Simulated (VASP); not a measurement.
# Ca2InSi (Amm2) in VASP: a series of runs

Runs on Ca2InSi. Level: PBE. Tasks: single point.

Everything below comes from runs of VASP 6.6.1. Logs are shortened: lines on timing, memory, paths and dates and some standing lists are left out, and cuts for length are marked.

## (1) The cell of the first run

Symmetry: Amm2, No. 38, orthorhombic system. Conventional cell: a = 4.141 Å, b = 4.510 Å, c = 11.168 Å, α = 90.00°, β = 90.00°, γ = 90.00°. Ca (site symmetry mm2) has 4 Si at 3.16 Å and 3 In at 3.22 to 3.28 Å and 8 Ca at 3.76 to 4.14 Å within 4.2 Å. Within 4.2 Å of Ca (site symmetry mm2) lie 4 In at 3.17 Å and 3 Si at 3.24 to 3.25 Å and 8 Ca at 3.76 to 4.14 Å. Within 3.4 Å of In (site symmetry mm2) lie 2 Si at 2.56 Å and 7 Ca at 3.17 to 3.28 Å. Within 3.4 Å of Si (site symmetry mm2) lie 2 In at 2.56 Å and 7 Ca at 3.16 to 3.25 Å.

## (2) Single point, PBE (Ga replaced by In, lengths x 1.021, strained)

The input, INCAR:

```
SYSTEM = Ca2InSi
ALGO = Normal ; EDIFF = 1E-6
ENCUT = 520 ; GGA = PE
ISIF = 2 ; ISMEAR = 0
LASPH = .TRUE. ; LCHARG = .TRUE.
LELF = .TRUE. ; LREAL = .FALSE.
LVHAR = .TRUE. ; LWAVE = .FALSE.
NBANDS = 26 ; NELM = 100
PREC = Accurate ; SIGMA = 0.1
```

The input, KPOINTS:

```
k-points
0
G
  4 4 4
  0 0 0
```

The input, POSCAR:

```
Ca2InSi
1.0
    4.1411159980      0.0000000000      0.0000000000
    0.0000000000      2.2551674364      5.5841391661
    0.0000000000     -2.2551674364      5.5841391661
Ca In Si
2 1 1
Direct
    0.5000000000      0.6397224200      0.6397224200
    0.0000000000      0.3586407100      0.3586407100
    0.5000000000      0.9333729800      0.9333729800
    0.0000000000      0.0682628900      0.0682628900
```

Potentials or basis: VASP PAW PBE potentials, release 64 (Ca_sv, In_d, Si).

The run is started by

```sh
$ cat potpaw_PBE.64/Ca_sv/POTCAR potpaw_PBE.64/In_d/POTCAR potpaw_PBE.64/Si/POTCAR > POTCAR
$ mpirun -np 1 vasp_std > vasp.out
```

OUTCAR:

```text
SYSTEM = Ca2InSi
   EDIFF = 1E-6
   ENCUT = 520
   GGA = PE
   ISIF = 2
   ISMEAR = 0
   LASPH = .TRUE.
   LREAL = .FALSE.
   NELM = 100
   PREC = Accurate

 ion  position               nearest neighbor table
   1  0.500  0.640  0.640-   3 3.22   3 3.22   3 3.28
   2  0.000  0.359  0.359-   3 3.17   3 3.17   3 3.17   3 3.17
   3  0.500  0.933  0.933-   4 2.56   4 2.56   2 3.17   2 3.17   2 3.17   2 3.17   1 3.22   1 3.22
                             1 3.28
   4  0.000  0.068  0.068-   3 2.56   3 2.56

  LATTYP: Found a base centered orthorhombic cell.
 ALAT       =     4.5103348728
 B/A-ratio  =     2.4761528018
 C/A-ratio  =     0.9181393654

  Lattice vectors:

 A1 = (   0.0000000000,   2.2551674364,  -5.5841391661)
 A2 = (   0.0000000000,   2.2551674364,   5.5841391661)
 A3 = (   4.1411159980,   0.0000000000,   0.0000000000)

Analysis of symmetry for initial positions (statically):
=====================================================================
 Subroutine PRICEL returns:
 Original cell was already a primitive cell.

 Routine SETGRP: Setting up the symmetry group for a
 base centered orthorhombic supercell.

 Subroutine GETGRP returns: Found  4 space group operations
 (whereof  4 operations were pure point group operations)
 out of a pool of  8 trial point group operations.

The static configuration has the point symmetry C_2v.

Analysis of symmetry for dynamics (positions and initial velocities):
=====================================================================
 Subroutine PRICEL returns:
 Original cell was already a primitive cell.

 Routine SETGRP: Setting up the symmetry group for a
 base centered orthorhombic supercell.

 Subroutine GETGRP returns: Found  4 space group operations
 (whereof  4 operations were pure point group operations)
 out of a pool of  8 trial point group operations.

The dynamic configuration has the point symmetry C_2v.

 Subroutine INISYM returns: Found  4 space group operations
 (whereof  4 operations are pure point group operations),
 and found     1 'primitive' translations

----------------------------------------------------------------------------------------

                                     Primitive cell

  volume of cell :     104.2995

  direct lattice vectors                    reciprocal lattice vectors
     4.141115998  0.000000000  0.000000000     0.241480799  0.000000000  0.000000000
     0.000000000  2.255167436  5.584139166     0.000000000  0.221713028  0.089539316
     0.000000000 -2.255167436  5.584139166     0.000000000 -0.221713028  0.089539316

  length of vectors
     4.141115998  6.022324335  6.022324335     0.241480799  0.239110760  0.239110760

  position of ions in fractional coordinates (direct lattice)
     0.500000000  0.639722420  0.639722420
     0.000000000  0.358640710  0.358640710
     0.500000000  0.933372980  0.933372980
     0.000000000  0.068262890  0.068262890

  ion indices of the primitive-cell ions
   primitive index   ion index
                 1           1
                 2           2
                 3           3
                 4           4

----------------------------------------------------------------------------------------

 KPOINTS: k-points

Automatic generation of k-mesh.
 Grid dimensions read from file:
 generate k-points for:    4    4    4

 Generating k-lattice:

  Cartesian coordinates                     Fractional coordinates (reciprocal lattice)
     0.060370200  0.000000000  0.000000000     0.250000000  0.000000000  0.000000000
     0.000000000  0.055428257  0.022384829     0.000000000  0.250000000  0.000000000
     0.000000000 -0.055428257  0.022384829     0.000000000  0.000000000  0.250000000

  Length of vectors
     0.060370200  0.059777690  0.059777690

  Shift w.r.t. Gamma in fractional coordinates (k-lattice)
     0.000000000  0.000000000  0.000000000

 Subroutine IBZKPT returns following result:
 ===========================================

 Found     21 irreducible k-points:

 Following reciprocal coordinates:
            Coordinates               Weight
  0.000000  0.000000  0.000000      1.000000
  0.250000  0.000000  0.000000      2.000000
  0.500000  0.000000  0.000000      1.000000
  0.000000  0.250000  0.000000      4.000000
  0.250000  0.250000  0.000000      8.000000
  0.500000  0.250000  0.000000      4.000000
[... 13 lines left out ...]
  0.250000  0.500000  0.500000      2.000000
  0.500000  0.500000  0.500000      1.000000
   k-points           NKPTS =     21   k-points in BZ     NKDIM =     21   number of bands    NBANDS=     26
   number of dos      NEDOS =    301   number of ions     NIONS =      4
   total plane-waves  NPLWV =  73728
   dimension x,y,z NGX =    32 NGY =   48 NGZ =   48
   dimension x,y,z NGXF=    64 NGYF=   96 NGZF=   96
   ions per type =               2   1   1
   NGX,Y,Z   is equivalent  to a cutoff of  12.85, 13.25, 13.25 a.u.
   NGXF,Y,Z  is equivalent  to a cutoff of  25.69, 26.50, 26.50 a.u.
 SYSTEM =  Ca2InSi
   PREC   = accura    normal or accurate (medium, high low for compatibility)
   ISTART =      0    job   : 0-new  1-cont  2-samecut
   ICHARG =      2    charge: 1-file 2-atom 10-const
   ISPIN  =      1    spin polarized calculation?
   LNONCOLLINEAR =      F non collinear calculations
   LSORBIT =      F    spin-orbit coupling
   LASPH  =      T    aspherical Exc in radial PAW
   ENCUT  =  520.0 eV  38.22 Ry    6.18 a.u.   7.70 11.20 11.20*2*pi/ulx,y,z
   NELM   =    100;   NELMIN=  2; NELMDL= -5     # of ELM steps
   EDIFF  = 0.1E-05   stopping-criterion for ELM
   LREAL  =      F    real-space projection
   EDIFFG = 0.1E-04   stopping-criterion for IOM
   NSW    =      0    number of steps for IOM
   IBRION =     -1    ionic relax: 0-MD 1-quasi-New 2-CG
   NFREE  =      0    steps in history (QN), initial steepest desc. (CG)
   ISIF   =      2    stress and relaxation
   ISYM   =      2    0-nonsym 1-usesym 2-fastsym
   POTIM  = 0.5000    time-step for ionic-motion
   TEBEG  =    0.0;   TEEND  =   0.0 temperature during run
   PSTRESS=    0.0 pullay stress
   NELECT =      37.0000    total number of electrons
   NUPDOWN=      -1.0000    fix difference up-down
   EMIN   =  10.00;   EMAX   =-10.00  energy-range for DOS
   EFERMI =   0.00;   METHOD = LEGACY
   ISMEAR =     0;   SIGMA  =   0.10  broadening in eV -4-tet -1-fermi 0-gaus
   EFERMI_NEDOS =   21; number of points for ismear=-14 and -15
   IALGO  =     38    algorithm
   IMIX   =      4    mixing-type and parameters
     AMIX     =   0.40;   BMIX     =  1.00
     AMIX_MAG =   1.60;   BMIX_MAG =  1.00
  volume/ion in A,a.u.               =      26.07       175.96
  Fermi-wavevector in a.u.,A,eV,Ry     =   1.158905  2.190013 18.273460  1.343061
  Thomas-Fermi vector in A             =   2.295503
   LORBIT       =      0    0 simple, 1 ext, 2 COOP (PROOUT), +10 PAW based schemes
   GGA     = PE    functional components
   LHFCALC =     F    Hartree Fock is set to
   AEXX    =    0.0000 exact exchange contribution
   IVDW    =     0    specifies the selected vdW correction
   LEPSILON=     F    determine dielectric tensor
   LRPA    =     F    only Hartree local field effects (RPA)
 non-spin polarized calculation
 Gauss-broadening in eV      SIGMA  =   0.10
  energy-cutoff  :      520.00
  volume of cell :      104.30
 maximum number of plane-waves:      2840
 NGX is ok and might be reduce to    32
   NGX = 15   NGY = 23   NGZ = 23

 number of electron      37.0000002 magnetization

 Free energy of the ion-electron system (eV)
  ---------------------------------------------------
  ext. energy  EPLUGINS =         0.00000000
  ---------------------------------------------------
  free energy    TOTEN  =       -13.39908894 eV

  energy without entropy =      -13.38924030  energy(sigma->0) =      -13.39416462

 E-fermi :   4.7805     XC(G=0):  -9.3264

 val. band max:        4.7292571746   @ k =   0.2500   0.2500   0.0000
 cond. band min:       4.8225283975   @ k =   0.0000   0.5000   0.0000
 fundamental gap:      0.0932712229
 Fermi energy:         4.7804623989

 k-point     1 :       0.0000    0.0000    0.0000
  band No.  band energies     occupation
      1     -36.2826      2.00000
      2     -36.2463      2.00000
      3     -17.3700      2.00000
      4     -17.3474      2.00000
      5     -17.3045      2.00000
      6     -17.2802      2.00000
[... 18 lines left out ...]
     25       8.4931      0.00000
     26       8.6745      0.00000

 k-point     2 :       0.2500    0.0000    0.0000
  band No.  band energies     occupation
      1     -36.2803      2.00000
      2     -36.2463      2.00000
      3     -17.3487      2.00000
      4     -17.3453      2.00000
      5     -17.3239      2.00000
      6     -17.2789      2.00000
[... 18 lines left out ...]
     25       8.7303      0.00000
     26       8.8904      0.00000

 k-point     3 :       0.5000    0.0000    0.0000
  band No.  band energies     occupation
      1     -36.2779      2.00000
      2     -36.2463      2.00000
      3     -17.3435      2.00000
      4     -17.3432      2.00000
      5     -17.3045      2.00000
      6     -17.2932      2.00000
[... 18 lines left out ...]
     25       8.9093      0.00000
     26       9.2967      0.00000

 k-point     4 :       0.0000    0.2500    0.0000
  band No.  band energies     occupation
      1     -36.2813      2.00000
      2     -36.2468      2.00000
      3     -17.3735      2.00000
      4     -17.3508      2.00000
      5     -17.3006      2.00000
      6     -17.2926      2.00000
[... 18 lines left out ...]
     25       8.5016      0.00000
     26       9.0357      0.00000
[... 409 lines left out ...]
      1     -36.2803      2.00000
      2     -36.2485      2.00000
      3     -17.3550      2.00000
      4     -17.3246      2.00000
      5     -17.2920      2.00000
      6     -17.2879      2.00000
[... 18 lines left out ...]
     25       8.3700      0.00000
     26       8.3960      0.00000

 k-point    20 :       0.2500    0.5000    0.5000
  band No.  band energies     occupation
      1     -36.2791      2.00000
      2     -36.2474      2.00000
      3     -17.3602      2.00000
      4     -17.3494      2.00000
      5     -17.3236      2.00000
      6     -17.2745      2.00000
[... 18 lines left out ...]
     25       8.6355      0.00000
     26       8.6794      0.00000

 k-point    21 :       0.5000    0.5000    0.5000
  band No.  band energies     occupation
      1     -36.2779      2.00000
      2     -36.2463      2.00000
      3     -17.3896      2.00000
      4     -17.3493      2.00000
      5     -17.3434      2.00000
      6     -17.2772      2.00000
[... 18 lines left out ...]
     25       8.2234      0.00000
     26       9.2932      0.00000

------------------------ aborting loop because EDIFF is reached ----------------------------------------

  FORCE on cell =-STRESS in cart. coord.  units (eV):
  Direction    XX          YY          ZZ          XY          YZ          ZX
  --------------------------------------------------------------------------------------
  -------------------------------------------------------------------------------------
  Total        4.0364671      1.4259603      2.4023864      0.0000000      0.0000000      0.0000000
  in kB       62.0054105     21.9046140     36.9037946      0.0000000      0.0000000      0.0000000
  external PRESSURE =      40.2712730 kB  Pullay stress =       0.0000000 kB

 VOLUME and BASIS-vectors are now :
 -----------------------------------------------------------------------------
  energy-cutoff  :      520.00
  volume of cell :      104.30
      direct lattice vectors                 reciprocal lattice vectors
     4.141115998  0.000000000  0.000000000     0.241480799  0.000000000  0.000000000
     0.000000000  2.255167436  5.584139166     0.000000000  0.221713028  0.089539316
     0.000000000 -2.255167436  5.584139166     0.000000000 -0.221713028  0.089539316

 POSITION                                       TOTAL-FORCE (eV/Angst)
 -----------------------------------------------------------------------------------
      2.07056      0.00000      7.14460         0.000000      0.000000      0.093706
      0.00000      0.00000      4.00540         0.000000      0.000000     -0.302464
      2.07056      0.00000     10.42417         0.000000      0.000000     -0.853913
      0.00000      0.00000      0.76238         0.000000      0.000000      1.062672
 -----------------------------------------------------------------------------------
    total drift:                                0.000000     -0.000000      0.000251

  FREE ENERGIE OF THE ION-ELECTRON SYSTEM (eV)
  ---------------------------------------------------
  free  energy   TOTEN  =       -13.3990889356 eV

  energy  without entropy=      -13.3892403032  energy(sigma->0) =      -13.39416462
```

Run time: 50 s. Hardware: 1 thread of Intel Xeon Platinum 8488C (Sapphire Rapids), shared host; peak memory 0.28 GiB.

What came out:

```
Free energy            : -13.3991 eV
Pressure               : 4.0 GPa
Largest force          : 1.063 eV/Å
Band gap on the k mesh : zero (an odd number of electrons rules out a gap without spin polarisation)
```

Forces in eV/Å, atoms in the order of the input:
```
Ca   0.000  0.000  0.094
Ca   0.000  0.000 -0.302
In   0.000  0.000 -0.854
Si   0.000  0.000  1.063
```

Caveat: the k points lie up to 0.38 Å⁻¹ apart, too coarse for converged energies and pressures of a metal; the cell differs from its parent crystal (Ga replaced by In, lengths x 1.021, strained); spin-orbit coupling is left out, which moves the levels of the heavy elements; forces of over 1 eV/Å act on the atoms, so gaps and moduli don't describe the material at rest.

## (3) Single point, PBE (Ga replaced by In, lengths x 1.021, strained)

The input, INCAR:

```
  ALGO = Normal
  EDIFF = 1E-6
  ENCUT = 520
  GGA = PE
  ISIF = 2
  ISMEAR = 0
  LASPH = T
  LCHARG = T
  LELF = T
  LREAL = F
  LVHAR = T
  LWAVE = F
  NBANDS = 26
  NELM = 100
  PREC = Accurate
  SIGMA = 0.1
```

The input, KPOINTS:

```
k-points
0
Gamma
  10 10 10
```

POSCAR is that of step 2.

Potentials or basis: VASP PAW PBE potentials, release 64 (Ca_sv, In_d, Si).

The run is started by

```sh
$ cat potpaw_PBE.64/Ca_sv/POTCAR potpaw_PBE.64/In_d/POTCAR potpaw_PBE.64/Si/POTCAR > POTCAR
$ mpirun -np 1 vasp_std > vasp.out
```

It took 6.2 min on 1 thread of Intel Xeon Platinum 8488C (Sapphire Rapids), shared host; peak memory 0.62 GiB.

The run converged. Its results:

```
Free energy            : -13.4687 eV
Pressure               : 4.0 GPa
Largest force          : 1.089 eV/Å
Band gap on the k mesh : zero (an odd number of electrons rules out a gap without spin polarisation)
```

Forces on the atoms (eV/Å):
```
Ca   0.000  0.000  0.095
Ca   0.000  0.000 -0.286
In   0.000  0.000 -0.898
Si   0.000  0.000  1.089
```

Stress tensor (GPa, compression positive):
```
6.06 0.00 0.00
0.00 1.89 0.00
0.00 0.00 4.05
```

Levels at points of the mesh, in eV from the Fermi level:
```csv
k point,band 16,band 17,band 18,band 19,band 20,band 21
"(0.00, 0.00, 0.00)",-1.83,-1.15,-0.70,0.41,1.40,1.88
"(0.50, 0.00, 0.00)",-1.77,-1.28,-0.66,0.16,0.23,0.37
"(0.00, 0.50, 0.00)",-3.13,-1.50,-0.95,0.03,1.86,2.01
"(0.50, 0.50, 0.00)",-2.08,-1.72,-1.60,-1.04,0.76,0.82
"(0.00, 0.50, 0.50)",-1.04,-0.76,-0.09,0.51,0.75,2.40
"(0.50, 0.50, 0.50)",-2.83,-2.47,-0.43,0.48,1.57,1.73
```

Caveat: the cell differs from its parent crystal (Ga replaced by In, lengths x 1.021, strained); the cell stands under pressure; spin-orbit coupling is left out, which moves the levels of the heavy elements; forces of over 1 eV/Å act on the atoms, so gaps and moduli don't describe the material at rest.

The gap in the log of VASP goes by the Fermi energy; the results here count the filled bands.